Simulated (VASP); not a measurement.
# YbP: structure and properties in VASP

What structure and properties does rev-vdW-DF2 + U give YbP, and how near are they to the measured ones? The steps: magnetic order: ferromagnetic, magnetic order: antiferromagnetic, q = (0, 0, 1/2), magnetic order: antiferromagnetic, q = (1/2, 1/2, 0), the orders side by side, full relaxation (rev-vdW-DF2 + U), second relaxation, single point with fields (rev-vdW-DF2 + U), band structure (rev-vdW-DF2 + U), total and projected DOS (rev-vdW-DF2 + U), volume scan with rev-vdW-DF2 + U and fit for rev-vdW-DF2 + U. The start is a cell from a database of measured crystal structures.

Program: VASP 6.6.1. Level of theory: rev-vdW-DF2, DFT+U (Yb f 7 eV), spin-polarised from a ferromagnetic start; plane waves and PAW (Yb, P), in the first sound run; inputs show where later runs differ. Results are calculated unless marked as measured.

**What experiment says.**

For YbP, rock salt (NaCl type) (stoichiometric single crystal grown by mineralization in a tungsten crucible, 300 K), “Thermal Properties of Heavy Fermion Compound YbP” (2001, arxiv:cond-mat/0107085) gives, by X-ray diffraction: lattice constant a (cubic lattice parameter) 5.542 Å.

### 1. The starting structure

Symmetry: Fm-3m, No. 225, cubic system. Conventional cell: a = 5.551 Å, b = 5.551 Å, c = 5.551 Å, α = 90.00°, β = 90.00°, γ = 90.00°. Nearest to Yb lie 6 P at 2.78 Å. Nearest to P lie 6 Yb at 2.78 Å. Farther neighbours are not listed.

### 2. Magnetic order: ferromagnetic

The properties of a magnet depend on its order, so a few collinear patterns are compared first on the cell as listed, beginning with all moments parallel. rev-vdW-DF2 revises the exchange of vdW-DF2 for solids. LUSE_VDW switches on a nonlocal correlation term for dispersion. A Hubbard U penalises fractional filling of the localised shell, which semilocal functionals favour.

Contents of INCAR:

```
SYSTEM = YbP
PREC = Accurate
ENCUT = 450
EDIFF = 1E-06
NELM = 150
ISMEAR = 0
SIGMA = 0.05
LREAL = .FALSE.
ALGO = Normal
GGA = MK
AGGAC = 0
LUSE_VDW = .TRUE.
PARAM1 = 0.1234
PARAM2 = 0.711357
ZAB_VDW = -1.8867
LASPH = .TRUE.
NBANDS = 22
ISPIN = 2
MAGMOM = 1 0
LDAU = .TRUE.
LDAUTYPE = 2
LDAUL = 3 -1
LDAUU = 7 0
LDAUJ = 0 0
LDAUPRINT = 1
LMAXMIX = 6
AMIX = 0.2
BMIX = 1E-04
AMIX_MAG = 0.8
BMIX_MAG = 1E-04
LORBIT = 11
LWAVE = .FALSE.
LCHARG = .FALSE.
KPAR = 4
ISIF = 2
```

Contents of POSCAR:

```
YbP
1.0
    0.0000000000      2.7757500000      2.7757500000
    2.7757500000      0.0000000000      2.7757500000
    2.7757500000      2.7757500000      0.0000000000
Yb P
1 1
Direct
    0.5000000000      0.5000000000      0.5000000000
    0.0000000000      0.0000000000      0.0000000000
```

Contents of KPOINTS:

```
Automatic mesh
0
Gamma
7 7 7
0 0 0
```

The projector-augmented-wave data sets are Yb and P (PBE family, release 64).

Launch:

```console
mpirun -np 4 vasp_std
```

The log of the run:

```text
[banner, memory and clock lines left out]
running    4 mpi-ranks, on    1 nodes
 distrk:  each k-point on    1 cores,    4 groups
 distr:  one band on    1 cores,    1 groups

 POSCAR found type information on POSCAR YbP
 POSCAR found :  2 types and       2 ions
|                                                                             |
|               ----> ADVICE to this user running VASP <----                  |
|                                                                             |
|     You have switched on vdW-DFT.                                           |
|     This routine was written and supplied by Jiri Klimes. We recommend      |
|     that you carefully read and cite the following publications:            |
|       J. Klimes, D.R. Bowler, A. Michelides                                 |
|          J. Phys.: Cond Matt. 22 022201 (2010)                              |
|       J. Klimes, D.R. Bowler, A. Michelides                                 |
|          Phys. Rev. B. 83, 195131 (2011)                                    |
|     and references therein.                                                 |
|                                                                             |

|                                                                             |
|               ----> ADVICE to this user running VASP <----                  |
|                                                                             |
|     You enforced a specific xc type in the INCAR file but a different       |
|     [... a line on the potential file left out ...]
|     I HOPE YOU KNOW WHAT YOU ARE DOING!                                     |
|                                                                             |

 LDA part: xc-table for (Slater+PW92), standard interpolation
 POSCAR, INCAR and KPOINTS ok, starting setup
 FFT: planning ... GRIDC
 FFT: planning ... GRID_SOFT
 FFT: planning ... GRID
 WAVECAR not read
 entering main loop
       N       E                     dE             d eps       ncg     rms          rms(c)
DAV:   1     0.158020850170E+03    0.15802E+03   -0.92083E+03  2512   0.783E+03
DAV:   2     0.185085204545E+02   -0.13951E+03   -0.13326E+03  2340   0.819E+02
DAV:   3    -0.565935528542E+00   -0.19074E+02   -0.18729E+02  2438   0.119E+02
DAV:   4    -0.401102853109E+01   -0.34451E+01   -0.34215E+01  3426   0.386E+01
DAV:   5    -0.426018489130E+01   -0.24916E+00   -0.24897E+00  2762   0.115E+01    0.308E+01
DAV:   6    -0.428576911740E+01   -0.25584E-01   -0.11598E+00  2832   0.560E+01    0.239E+01
DAV:   7    -0.430684113731E+01   -0.21072E-01   -0.43257E-01  2802   0.523E+01    0.182E+01
DAV:   8    -0.424489206547E+01    0.61949E-01   -0.67206E-01  2548   0.499E+01    0.819E+00
DAV:   9    -0.425128846793E+01   -0.63964E-02   -0.12193E-01  3408   0.153E+01    0.232E+00
DAV:  10    -0.424020836433E+01    0.11080E-01   -0.41521E-02  3076   0.639E+00    0.110E+00
DAV:  11    -0.424116844678E+01   -0.96008E-03   -0.76286E-03  3024   0.913E-01    0.606E-01
DAV:  12    -0.424116546237E+01    0.29844E-05   -0.78709E-04  3306   0.837E-01    0.381E-01
DAV:  13    -0.424118569382E+01   -0.20231E-04   -0.22452E-04  3294   0.169E-01    0.296E-01
DAV:  14    -0.424120481651E+01   -0.19123E-04   -0.50064E-05  2988   0.227E-01    0.113E-01
DAV:  15    -0.424120620687E+01   -0.13904E-05   -0.13867E-05  3276   0.989E-02    0.525E-02
DAV:  16    -0.424120850421E+01   -0.22973E-05   -0.57539E-06  2938   0.119E-01    0.157E-02
DAV:  17    -0.424120847588E+01    0.28327E-07   -0.85946E-07  1672   0.303E-02
   1 F= -.42412085E+01 E0= -.42410900E+01  d E =-.236928E-03  mag=    -0.0002
```

Run time: 2.1 min. Hardware: 4 MPI ranks of Intel Xeon Platinum 8259CL at 2.50GHz (Skylake/Cascade Lake), shared host; peak memory 1.4 GiB; 6.7 min of CPU time.

The logs omit lines about the potential files and the build; timing stands in the text.

Parts of OUTCAR (step 2):

```text
ion  position               nearest neighbor table
   1  0.500  0.500  0.500-   2 2.78   2 2.78   2 2.78   2 2.78   2 2.78   2 2.78
   2  0.000  0.000  0.000-   1 2.78   1 2.78   1 2.78   1 2.78   1 2.78   1 2.78

  LATTYP: Found a face centered cubic cell.
 ALAT       =     5.5515000000

 Subroutine GETGRP returns: Found 48 space group operations
 (whereof 48 operations were pure point group operations)

The static configuration has the point symmetry O_h .

 Found     20 irreducible k-points:

   k-points           NKPTS =     20   k-points in BZ     NKDIM =     20   number of bands    NBANDS=     22

   dimension x,y,z NGX =    28 NGY =   28 NGZ =   28
   dimension x,y,z NGXF=    56 NGYF=   56 NGZF=   56

   ENCUT  =  450.0 eV  33.07 Ry    5.75 a.u.   6.79  6.79  6.79*2*pi/ulx,y,z

   NELECT =      29.0000    total number of electrons

 k-points in reciprocal lattice and weights: Automatic mesh
   0.00000000  0.00000000  0.00000000       0.003
   0.14285714  0.00000000  0.00000000       0.023
   0.28571429  0.00000000  0.00000000       0.023
   0.42857143  0.00000000  0.00000000       0.023
   0.14285714  0.14285714  0.00000000       0.017
   0.28571429  0.14285714  0.00000000       0.070
   0.42857143  0.14285714  0.00000000       0.070
  -0.42857143  0.14285714  0.00000000       0.070
  -0.28571429  0.14285714  0.00000000       0.070
[...]
-0.42857143  0.42857143  0.14285714       0.070
  -0.28571429  0.42857143  0.14285714       0.070

atom =   1  type =  1  l = 3

 onsite density matrix

spin component  1

  0.9719 -0.0000 -0.0110  0.0000 -0.0000 -0.0000  0.0000
 -0.0000  0.9910 -0.0000  0.0000 -0.0000 -0.0000  0.0000
 -0.0110 -0.0000  0.9776 -0.0000  0.0000 -0.0000  0.0000
  0.0000  0.0000 -0.0000  0.9633  0.0000 -0.0000  0.0000
 -0.0000 -0.0000  0.0000  0.0000  0.9776  0.0000  0.0110
 -0.0000 -0.0000 -0.0000 -0.0000  0.0000  0.9861 -0.0000
  0.0000  0.0000  0.0000  0.0000  0.0110 -0.0000  0.9719

spin component  2

  0.9719 -0.0000 -0.0110  0.0000 -0.0000 -0.0000  0.0000
 -0.0000  0.9910 -0.0000  0.0000 -0.0000 -0.0000  0.0000
 -0.0110 -0.0000  0.9776 -0.0000  0.0000 -0.0000  0.0000
  0.0000  0.0000 -0.0000  0.9634  0.0000 -0.0000  0.0000
 -0.0000 -0.0000  0.0000  0.0000  0.9776  0.0000  0.0110
 -0.0000 -0.0000 -0.0000 -0.0000  0.0000  0.9861 -0.0000
  0.0000  0.0000  0.0000  0.0000  0.0110 -0.0000  0.9719

 occupancies and eigenvectors

  o =  0.9633  v =  0.0000  0.0000  0.0000  0.9892  0.0899  0.0000 -0.1161  0.0000  0.0000  0.0000  0.0000  0.0000  0.0000  0.0000      0.0000  0.0000  0.0000  0.0000  0.0000  0.0000  0.0000  0.0000  0.0000  0.0000  0.0000  0.0000  0.0000  0.0000
  o =  0.9633  v =  0.0000  0.0000 -0.0000 -0.1468  0.6057  0.0000 -0.7820  0.0000  0.0000  0.0000  0.0000  0.0000  0.0000  0.0000      0.0000  0.0000  0.0000  0.0000  0.0000  0.0000  0.0000  0.0000  0.0000  0.0000  0.0000  0.0000  0.0000  0.0000
  o =  0.9633  v = -0.7906  0.0000 -0.6124  0.0000 -0.0000 -0.0000  0.0000  0.0000  0.0000  0.0000  0.0000  0.0000  0.0000  0.0000      0.0000  0.0000  0.0000  0.0000  0.0000  0.0000  0.0000  0.0000  0.0000  0.0000  0.0000  0.0000  0.0000  0.0000
  o =  0.9634  v =  0.0000  0.0000  0.0000  0.0000  0.0000  0.0000  0.0000 -0.0005 -0.0000 -0.0004  0.9865  0.1003 -0.0000 -0.1295      0.0000  0.0000  0.0000  0.0000  0.0000  0.0000  0.0000  0.0000  0.0000  0.0000  0.0000  0.0000  0.0000  0.0000
  o =  0.9634  v =  0.0000  0.0000  0.0000  0.0000  0.0000  0.0000  0.0000  0.0110 -0.0000  0.0085 -0.1637  0.6040 -0.0000 -0.7798      0.0000  0.0000  0.0000  0.0000  0.0000  0.0000  0.0000  0.0000  0.0000  0.0000  0.0000  0.0000  0.0000  0.0000
  o =  0.9634  v =  0.0000  0.0000  0.0000  0.0000  0.0000  0.0000  0.0000  0.7905 -0.0000  0.6123  0.0030 -0.0084  0.0000  0.0108      0.0000  0.0000  0.0000  0.0000  0.0000  0.0000  0.0000  0.0000  0.0000  0.0000  0.0000  0.0000  0.0000  0.0000
  o =  0.9861  v =  0.0000  0.0000  0.0000  0.0000  0.0000  0.0000  0.0000  0.0000  0.0000  0.0000 -0.0000  0.1576 -0.9799  0.1221      0.0000  0.0000  0.0000  0.0000  0.0000  0.0000  0.0000  0.0000  0.0000  0.0000  0.0000  0.0000  0.0000  0.0000
  o =  0.9861  v =  0.0000  0.0000  0.0000  0.0000  0.0000  0.0000  0.0000  0.6120  0.0000 -0.7901  0.0000  0.0278  0.0071  0.0215      0.0000  0.0000  0.0000  0.0000  0.0000  0.0000  0.0000  0.0000  0.0000  0.0000  0.0000  0.0000  0.0000  0.0000
  o =  0.9861  v =  0.0000  0.0000  0.0000  0.0000  0.0000  0.0000  0.0000  0.0220 -0.0000 -0.0283  0.0000 -0.7742 -0.1992 -0.5997      0.0000  0.0000  0.0000  0.0000  0.0000  0.0000  0.0000  0.0000  0.0000  0.0000  0.0000  0.0000  0.0000  0.0000
  o =  0.9861  v =  0.6124  0.0000 -0.7906  0.0000 -0.0000 -0.0000  0.0000  0.0000  0.0000  0.0000  0.0000  0.0000  0.0000  0.0000      0.0000  0.0000  0.0000  0.0000  0.0000  0.0000  0.0000  0.0000  0.0000  0.0000  0.0000  0.0000  0.0000  0.0000
  o =  0.9861  v =  0.0000 -0.0000  0.0000  0.0000 -0.7905  0.0126 -0.6123  0.0000  0.0000  0.0000  0.0000  0.0000  0.0000  0.0000      0.0000  0.0000  0.0000  0.0000  0.0000  0.0000  0.0000  0.0000  0.0000  0.0000  0.0000  0.0000  0.0000  0.0000
  o =  0.9861  v =  0.0000  0.0000  0.0000  0.0000 -0.0099 -0.9999 -0.0077  0.0000  0.0000  0.0000  0.0000  0.0000  0.0000  0.0000      0.0000  0.0000  0.0000  0.0000  0.0000  0.0000  0.0000  0.0000  0.0000  0.0000  0.0000  0.0000  0.0000  0.0000
  o =  0.9910  v =  0.0000  0.0000  0.0000  0.0000  0.0000  0.0000  0.0000  0.0000 -1.0000 -0.0000 -0.0000  0.0000  0.0000  0.0000      0.0000  0.0000  0.0000  0.0000  0.0000  0.0000  0.0000  0.0000  0.0000  0.0000  0.0000  0.0000  0.0000  0.0000
  o =  0.9910  v =  0.0000 -1.0000 -0.0000  0.0000  0.0000 -0.0000  0.0000  0.0000  0.0000  0.0000  0.0000  0.0000  0.0000  0.0000      0.0000  0.0000  0.0000  0.0000  0.0000  0.0000  0.0000  0.0000  0.0000  0.0000  0.0000  0.0000  0.0000  0.0000

 average (electrostatic) potential at core
       1 -31.4225       2 -84.2470

 E-fermi :   2.7895

 spin component 1
 k-point     1 :       0.0000    0.0000    0.0000
  band No.  band energies     occupation
    ...
      8       1.6159      1.00000
      9       1.7539      1.00000
     10       1.8517      1.00000
     11       1.8517      1.00000
     12       1.8517      1.00000
     13       4.3553      0.00000
     14       4.3553      0.00000
     15       4.3553      0.00000
     16       6.2539      0.00000
     17       6.2539      0.00000
    ...

 k-point     2 :       0.1429    0.0000    0.0000
  band No.  band energies     occupation
    ...
      8       1.6252      1.00000
      9       1.7611      1.00000
     10       1.8346      1.00000
     11       1.8346      1.00000
     12       1.8523      1.00000
     13       3.1350      0.00000
     14       3.6419      0.00000
     15       3.6419      0.00000
     16       6.5577      0.00000
     17       6.7146      0.00000
    ...

 k-point     3 :       0.2857    0.0000    0.0000
  band No.  band energies     occupation
    ...
     11       1.8010      1.00000
     12       1.8537      1.00000
     13       2.1409      1.00000
     14       2.6961      0.99586
     15       2.6961      0.99586
     16       6.9509      0.00000
     17       7.8178      0.00000
     18       7.8178      0.00000
     19      10.4616      0.00000
     20      10.4616      0.00000
    ...

 k-point     4 :       0.4286    0.0000    0.0000
  band No.  band energies     occupation
    ...
     11       1.7955      1.00000
     12       1.8547      1.00000
     13       1.9623      1.00000
     14       2.0847      1.00000
     15       2.0847      1.00000
     16       7.7943      0.00000
     17       9.3888      0.00000
     18       9.3888      0.00000
     19      10.1712      0.00000
     20      11.7954      0.00000
    ...

 k-point     5 :       0.1429    0.1429    0.0000
  band No.  band energies     occupation
    ...
      9       1.7638      1.00000
     10       1.8382      1.00000
     11       1.8387      1.00000
     12       1.8387      1.00000
     13       2.7392      0.92262
     14       3.8112      0.00000
     15       3.8112      0.00000
     16       5.6190      0.00000
     17       7.5045      0.00000
     18       7.5444      0.00000
    ...

 k-point     6 :       0.2857    0.1429    0.0000
  band No.  band energies     occupation
    ...
      9       1.7802      1.00000
     10       1.8083      1.00000
     11       1.8273      1.00000
     12       1.8475      1.00000
     13       2.1628      1.00000
     14       2.8981      0.00107
     15       3.1861      0.00000
     16       5.8288      0.00000
     17       8.1112      0.00000
     18       8.2477      0.00000
    ...

Total vdW correction in eV:      4.5082478

  Total        0.9080558      0.9080558      0.9080558      0.0000000      0.0000000      0.0000000
  in kB       34.0135576     34.0135576     34.0135576      0.0000000      0.0000000      0.0000000
  external PRESSURE =      34.0135576 kB  Pullay stress =       0.0000000 kB

  energy-cutoff  :      450.00
  volume of cell :       42.77
      direct lattice vectors                 reciprocal lattice vectors
     0.000000000  2.775750000  2.775750000    -0.180131496  0.180131496  0.180131496
     2.775750000  0.000000000  2.775750000     0.180131496 -0.180131496  0.180131496
     2.775750000  2.775750000  0.000000000     0.180131496  0.180131496 -0.180131496

 POSITION                                       TOTAL-FORCE (eV/Angst)
 -----------------------------------------------------------------------------------
      2.77575      2.77575      2.77575         0.000000      0.000000      0.000000
      0.00000      0.00000      0.00000        -0.000000     -0.000000     -0.000000
 -----------------------------------------------------------------------------------
    total drift:                                0.000000      0.000000      0.000000

  FREE ENERGIE OF THE ION-ELECTRON SYSTEM (eV)
  ---------------------------------------------------
  free  energy   TOTEN  =        -4.2412084759 eV

  energy  without entropy=       -4.2409715484  energy(sigma->0) =       -4.24109001

Total vdW correction in eV:      4.5082722

 total charge
# of ion       s       p       d       f       tot
--------------------------------------------------
    1        2.134   6.072   0.458  13.668  22.333
    2        1.052   1.502   0.000   0.000   2.554
--------------------------------------------------
tot          3.187   7.574   0.458  13.668  24.887

 magnetization (x)
# of ion       s       p       d       f       tot
--------------------------------------------------
    1        0.000   0.000   0.000  -0.000  -0.000
    2        0.000   0.000   0.000   0.000   0.000
--------------------------------------------------
tot          0.000   0.000   0.000  -0.000  -0.000

[... 6 further parts left out ...]
```

The k-mesh is coarse for a metal. DFT+U on an f shell has many metastable occupations, and no search among them was made. The PAW data sets were made with PBE, which is usual practice but a small mismatch for other functionals. At this level the cell is under a pressure of 3.4 GPa, so at these settings it is away from equilibrium.

Numbers from this step:

| Property | Result |
| --- | --- |
| SCF cycles | 17 |
| electrons | 29 |
| bands | 22 |
| irreducible k-points | 20 |
| symmetry operations | 48 |
| free energy (TOTEN) | -4.241 eV |
| energy at zero smearing | -4.241 eV |
| Fermi energy | 2.789 eV |
| pressure | 3.401 GPa |
| metallic | yes |

The spin moment in the PAW sphere vanishes on all atoms.

The moments fall under 0.1 μB, and the mesh shows no gap.

(Continued in part 2 of 10.)

[Lines on the potential files, build, host, timing and source positions are cut from VASP's logs without a mark.]

[Logs are printed without paths, hosts, clocks, repeated set-up lines and the standing remarks that a program may print on its own settings, such as how far it seeks lower states.]

[Hosts, paths, dates, database ids (printed as entryN), source tags and the programs' standing remarks are cut or masked in the printed files.]

[A measured line is paired with the nearest computed mode of its activity, which favours agreement.]

[In band tables of VASP the shares of atoms and orbitals are scaled to a sum of 1 inside the atoms' spheres.]
